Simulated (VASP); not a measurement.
# MgTl (R-3m) in VASP: further runs, part 2 of 2

VASP 6.6.1.

## 4. Single point, r2SCAN

File POSCAR:

```
MgTl
1.0
    3.6487103626      0.2280443977      0.2280443977
    0.2280443977      3.6487103626      0.2280443977
    0.2280443977      0.2280443977      3.6487103626
Mg Tl
1 1
Direct
    0.0000000000      0.0000000000      0.0000000000
    0.5000000000      0.5000000000      0.5000000000
```

File INCAR.step1:

```
SYSTEM = MgTl
  PREC = Accurate
  ENCUT = 520
  ISMEAR = 0
  SIGMA = 0.15
  LREAL = .FALSE.
  LASPH = .TRUE.
  NELM = 60
  NBANDS = 14
  GGA = PE
  ALGO = Normal
  EDIFF = 1E-4
  LWAVE = .TRUE.
  LCHARG = .FALSE.
```

File INCAR.step2:

```
SYSTEM = MgTl
  PREC = Accurate
  ENCUT = 520
  EDIFF = 1E-7
  ISMEAR = 0
  SIGMA = 0.15
  LREAL = .FALSE.
  LASPH = .TRUE.
  NELM = 60
  ALGO = Normal
  ISIF = 2
  LWAVE = .FALSE.
  LCHARG = .FALSE.
  METAGGA = R2SCAN
  LMIXTAU = .TRUE.
  NBANDS = 14
  ISTART = 1
```

File KPOINTS:

```
regular mesh
0
G
  14 14 14
  0 0 0
```

Potentials or basis: VASP PAW PBE potentials, release 64 (Mg, Tl_d).

Launch:

```sh
cat potpaw_PBE.64/Mg/POTCAR potpaw_PBE.64/Tl_d/POTCAR > POTCAR
cp INCAR.step1 INCAR
mpirun -np 1 vasp_std > vasp.out
cp INCAR.step2 INCAR
mpirun -np 1 vasp_std > vasp.out
```

OUTCAR:

```text
SYSTEM = MgTl
   PREC = Accurate
   ENCUT = 520
   EDIFF = 1E-7
   ISMEAR = 0
   LREAL = .FALSE.
   LASPH = .TRUE.
   NELM = 60
   ISIF = 2
   METAGGA = R2SCAN
   ISTART = 1

 ion  position               nearest neighbor table
   1  0.000  0.000  0.000-   2 3.03   2 3.03   2 3.03   2 3.03   2 3.03   2 3.03   2 3.55   2 3.55

   2  0.500  0.500  0.500-   1 3.03   1 3.03   1 3.03   1 3.03   1 3.03   1 3.03   1 3.55   1 3.55

  LATTYP: Found a trigonal (rhomboedric) cell.
 ALAT       =     3.6629354082
 COS(alpha) =     0.1279069768

  Lattice vectors:

 A1 = (   3.6487103626,   0.2280443977,   0.2280443977)
 A2 = (   0.2280443977,   3.6487103626,   0.2280443977)
 A3 = (   0.2280443977,   0.2280443977,   3.6487103626)

Analysis of symmetry for initial positions (statically):
=====================================================================
 Subroutine PRICEL returns:
 Original cell was already a primitive cell.

 Routine SETGRP: Setting up the symmetry group for a
 trigonal (rhombohedral) supercell.

 Subroutine GETGRP returns: Found 12 space group operations
 (whereof 12 operations were pure point group operations)
 out of a pool of 12 trial point group operations.

[... 178 lines left out ...]
      8       7.8532      0.00000
      9       9.1575      0.00000
     10       9.7705      0.00000
     11      11.2692      0.00000
     12      11.2692      0.00000
     13      17.7467      0.00000
     14      18.0319      0.00000
[... 377 lines left out ...]
      1      -6.7556      2.00000
      2      -6.6260      2.00000
      3      -6.6061      2.00000
      4      -6.5452      2.00000
      5      -6.4748      2.00000
      6      -3.4367      2.00000
      7       3.5320      2.00000
      8       7.3277      0.00000
      9       9.1321      0.00000
     10      10.9955      0.00000
     11      12.3747      0.00000
     12      13.5899      0.00000
     13      15.0678      0.00000
     14      17.0549      0.00000

 [... further k-points ...]

------------------------ aborting loop because EDIFF is reached ----------------------------------------

  FORCE on cell =-STRESS in cart. coord.  units (eV):
  Direction    XX          YY          ZZ          XY          YZ          ZX
  --------------------------------------------------------------------------------------
  -------------------------------------------------------------------------------------
  Total        0.1110940      0.1110940      0.1110940     -0.1689737     -0.1689737     -0.1689737
  in kB        3.7058521      3.7058521      3.7058521     -5.6365885     -5.6365885     -5.6365885
  external PRESSURE =       3.7058521 kB  Pullay stress =       0.0000000 kB

 VOLUME and BASIS-vectors are now :
 -----------------------------------------------------------------------------
  energy-cutoff  :      520.00
  volume of cell :       48.03
      direct lattice vectors                 reciprocal lattice vectors
     3.648710363  0.228044398  0.228044398     0.276099582 -0.016241152 -0.016241152
     0.228044398  3.648710363  0.228044398    -0.016241152  0.276099582 -0.016241152
     0.228044398  0.228044398  3.648710363    -0.016241152 -0.016241152  0.276099582

 POSITION                                       TOTAL-FORCE (eV/Angst)
 -----------------------------------------------------------------------------------
      0.00000      0.00000      0.00000         0.000000     -0.000000     -0.000000
      2.05240      2.05240      2.05240        -0.000000      0.000000      0.000000
 -----------------------------------------------------------------------------------
    total drift:                                0.000000      0.000000      0.000000

  FREE ENERGIE OF THE ION-ELECTRON SYSTEM (eV)
  ---------------------------------------------------
  free  energy   TOTEN  =       -57.3708689097 eV

  energy  without entropy=      -57.3639642387  energy(sigma->0) =      -57.36741657
```

Wall time 3.8 min (1 thread of Intel Xeon 6975P-C (Granite Rapids), shared host); peak memory 0.33 GiB.

What came out:

* Free energy: -57.3709 eV
* Pressure: 0.4 GPa
* Band gap on the k mesh: zero (an odd number of electrons rules out a gap without spin polarisation)

Stress tensor (GPa, compression positive):
```
 0.37 -0.56 -0.56
-0.56  0.37 -0.56
-0.56 -0.56  0.37
```

Levels at points of the mesh, in eV from the Fermi level:
| k point | band 5 | band 6 | band 7 | band 8 | band 9 | band 10 |
| --- | --- | --- | --- | --- | --- | --- |
| (0.00, 0.00, 0.00) | -11.94 | -10.12 | 2.34 | 2.34 | 3.64 | 4.26 |
| (0.50, 0.00, 0.00) | -11.97 | -7.75 | -5.07 | 3.96 | 4.99 | 5.84 |
| (0.50, 0.50, 0.00) | -11.79 | -5.85 | -3.13 | -2.23 | 0.30 | 5.35 |
| (0.50, 0.50, 0.50) | -11.78 | -4.29 | -1.54 | 0.24 | 0.24 | 1.99 |

Caveat: the PAW data sets were made with another functional, which shifts forces and pressure a little; spin-orbit coupling is left out, which moves the levels of the heavy elements.

## 5. Single point, r2SCAN

File POSCAR:

```
MgTl
1.0
    3.7563718509      0.7106649448      0.7106649448
    0.7106649448      3.7563718509      0.7106649448
    0.7106649448      0.7106649448      3.7563718509
Mg Tl
1 1
Direct
    0.0000000000      0.0000000000      0.0000000000
    0.5000000000      0.5000000000      0.5000000000
```

File INCAR.step1:

```
PREC = Accurate
ENCUT = 520
ISMEAR = 0
SIGMA = 0.15
LREAL = F
LASPH = T
NELM = 60
NBANDS = 14
GGA = PE
ALGO = Normal
EDIFF = 1E-4
LWAVE = T
LCHARG = F
```

File INCAR.step2:

```
PREC = Accurate
ENCUT = 520
EDIFF = 1E-7
ISMEAR = 0
SIGMA = 0.15
LREAL = F
LASPH = T
NELM = 60
ALGO = Normal
ISIF = 2
LWAVE = F
LCHARG = F
METAGGA = R2SCAN
LMIXTAU = T
NBANDS = 14
ISTART = 1
```

File KPOINTS:

```
Automatic mesh
0
Gamma
  14 14 14
```

Potentials or basis: VASP PAW PBE potentials, release 64 (Mg, Tl_d).

Launch:

```sh
cat potpaw_PBE.64/Mg/POTCAR potpaw_PBE.64/Tl_d/POTCAR > POTCAR
cp INCAR.step1 INCAR
mpirun -np 1 vasp_std > vasp.out
cp INCAR.step2 INCAR
mpirun -np 1 vasp_std > vasp.out
```

OUTCAR:

```text
PREC = Accurate
   ENCUT = 520
   EDIFF = 1E-7
   ISMEAR = 0
   LREAL = F
   LASPH = T
   NELM = 60
   ISIF = 2
   METAGGA = R2SCAN
   ISTART = 1

 ion  position               nearest neighbor table
   1  0.000  0.000  0.000-   2 2.90   2 2.90   2 2.90   2 2.90   2 2.90   2 2.90
   2  0.500  0.500  0.500-   1 2.90   1 2.90   1 2.90   1 2.90   1 2.90   1 2.90

  LATTYP: Found a trigonal (rhomboedric) cell.
 ALAT       =     3.8884982718
 COS(alpha) =     0.3865030675

  Lattice vectors:

 A1 = (   3.7563718509,   0.7106649448,   0.7106649448)
 A2 = (   0.7106649448,   3.7563718509,   0.7106649448)
 A3 = (   0.7106649448,   0.7106649448,   3.7563718509)

Analysis of symmetry for initial positions (statically):
=====================================================================
 Subroutine PRICEL returns:
 Original cell was already a primitive cell.

 Routine SETGRP: Setting up the symmetry group for a
 trigonal (rhombohedral) supercell.

 Subroutine GETGRP returns: Found 12 space group operations
 (whereof 12 operations were pure point group operations)
 out of a pool of 12 trial point group operations.

The static configuration has the point symmetry D_3d.

Analysis of symmetry for dynamics (positions and initial velocities):
=====================================================================
 Subroutine PRICEL returns:
 Original cell was already a primitive cell.

 Routine SETGRP: Setting up the symmetry group for a
 trigonal (rhombohedral) supercell.

 Subroutine GETGRP returns: Found 12 space group operations
 (whereof 12 operations were pure point group operations)
 out of a pool of 12 trial point group operations.

The dynamic configuration has the point symmetry D_3d.

 Subroutine INISYM returns: Found 12 space group operations
 (whereof 12 operations are pure point group operations),
 and found     1 'primitive' translations

[... 123 lines left out ...]
   LEPSILON=     F    determine dielectric tensor
   LRPA    =     F    only Hartree local field effects (RPA)
 non-spin polarized calculation
 Gauss-broadening in eV      SIGMA  =   0.15
  energy-cutoff  :      520.00
  volume of cell :       48.03
 maximum number of plane-waves:      1312
 NGX is ok and might be reduce to    30
   NGX = 15   NGY = 15   NGZ = 15

 number of electron      15.0000001 magnetization

 Free energy of the ion-electron system (eV)
  ---------------------------------------------------
  ext. energy  EPLUGINS =         0.00000000
  ---------------------------------------------------
  free energy    TOTEN  =       -57.06017087 eV

  energy without entropy =      -57.05039383  energy(sigma->0) =      -57.05528235

 E-fermi :   5.3243     XC(G=0): -10.3924

 val. band max:        5.3170587273   @ k =  -0.2857  -0.4286   0.1429
 cond. band min:       5.3350662987   @ k =   0.2857   0.2143   0.0714
 fundamental gap:      0.0180075714
 Fermi energy:         5.3242718188

 k-point     1 :       0.0000    0.0000    0.0000
  band No.  band energies     occupation
      1      -6.9787      2.00000
      2      -6.9787      2.00000
      3      -6.9098      2.00000
      4      -6.9098      2.00000
      5      -6.8305      2.00000
      6      -4.6819      2.00000
      7       8.4704      0.00000
      8       8.4704      0.00000
      9      10.5205      0.00000
     10      11.3619      0.00000
     11      12.4571      0.00000
     12      12.4571      0.00000
     13      15.0868      0.00000
     14      15.6385      0.00000
[... 377 lines left out ...]
      1      -7.0187      2.00000
      2      -6.9334      2.00000
      3      -6.9203      2.00000
      4      -6.8584      2.00000
      5      -6.7883      2.00000
      6      -3.6121      2.00000
      7       4.3654      2.00000
      8       7.5281      0.00000
      9       8.7027      0.00000
     10      10.7739      0.00000
     11      12.1111      0.00000
     12      13.6560      0.00000
     13      14.6126      0.00000
     14      15.1692      0.00000

 [... further k-points ...]

------------------------ aborting loop because EDIFF is reached ----------------------------------------

  FORCE on cell =-STRESS in cart. coord.  units (eV):
  Direction    XX          YY          ZZ          XY          YZ          ZX
  --------------------------------------------------------------------------------------
  -------------------------------------------------------------------------------------
  Total        1.1291915      1.1291915      1.1291915     -0.4969941     -0.4969941     -0.4969941
  in kB       37.6673395     37.6673395     37.6673395    -16.5786265    -16.5786265    -16.5786265
  external PRESSURE =      37.6673395 kB  Pullay stress =       0.0000000 kB

 VOLUME and BASIS-vectors are now :
 -----------------------------------------------------------------------------
  energy-cutoff  :      520.00
  volume of cell :       48.03
      direct lattice vectors                 reciprocal lattice vectors
     3.756371851  0.710664945  0.710664945     0.283265962 -0.045065039 -0.045065039
     0.710664945  3.756371851  0.710664945    -0.045065039  0.283265962 -0.045065039
     0.710664945  0.710664945  3.756371851    -0.045065039 -0.045065039  0.283265962

 POSITION                                       TOTAL-FORCE (eV/Angst)
 -----------------------------------------------------------------------------------
      0.00000      0.00000      0.00000        -0.000000      0.000000      0.000000
      2.58885      2.58885      2.58885         0.000000     -0.000000      0.000000
 -----------------------------------------------------------------------------------
    total drift:                                0.000000      0.000000     -0.000000

  FREE ENERGIE OF THE ION-ELECTRON SYSTEM (eV)
  ---------------------------------------------------
  free  energy   TOTEN  =       -57.0601708743 eV

  energy  without entropy=      -57.0503938289  energy(sigma->0) =      -57.05528235
```

Wall time 5.3 min (1 thread of Intel Xeon 6975P-C (Granite Rapids), shared host); peak memory 0.35 GiB.

Results:

```yaml
Free_energy: -57.0602 eV
Pressure: 3.8 GPa
Band_gap_on_the_k_mesh: zero (an odd number of electrons rules out a gap without spin polarisation)
```

Caveat: the cell stands under pressure; the PAW data sets were made with another functional, which shifts forces and pressure a little; spin-orbit coupling is left out, which moves the levels of the heavy elements.

## 6. Summary

| cell | gap on the mesh (eV) | pressure (GPa) |
| --- | --- | --- |
| a = 3.823 Å, angles 105.7°, 2 atoms | none | 24.0 |
| a = 3.656 Å, angles 95.9°, 2 atoms | none | 0.9 |
| a = 3.663 Å, angles 82.7°, 2 atoms | none | 0.4 |
| a = 3.888 Å, angles 67.3°, 2 atoms | none | 3.8 |

Alike in all rows: task single point; level r2SCAN; potentials or basis VASP PAW PBE potentials, release 64 (Mg, Tl_d); no spin polarisation; k mesh 14 × 14 × 14; cutoff (eV) 520; smearing gaussian 0.15 eV.

Caveats: the PAW data sets were made with another functional, which shifts forces and pressure a little; spin-orbit coupling is left out, which moves the levels of the heavy elements; the cell stands under pressure (at least some runs).

Absolute energies hang on the potentials; compare differences alone.

The gap in the log of VASP goes by the Fermi energy; the results here count the filled bands.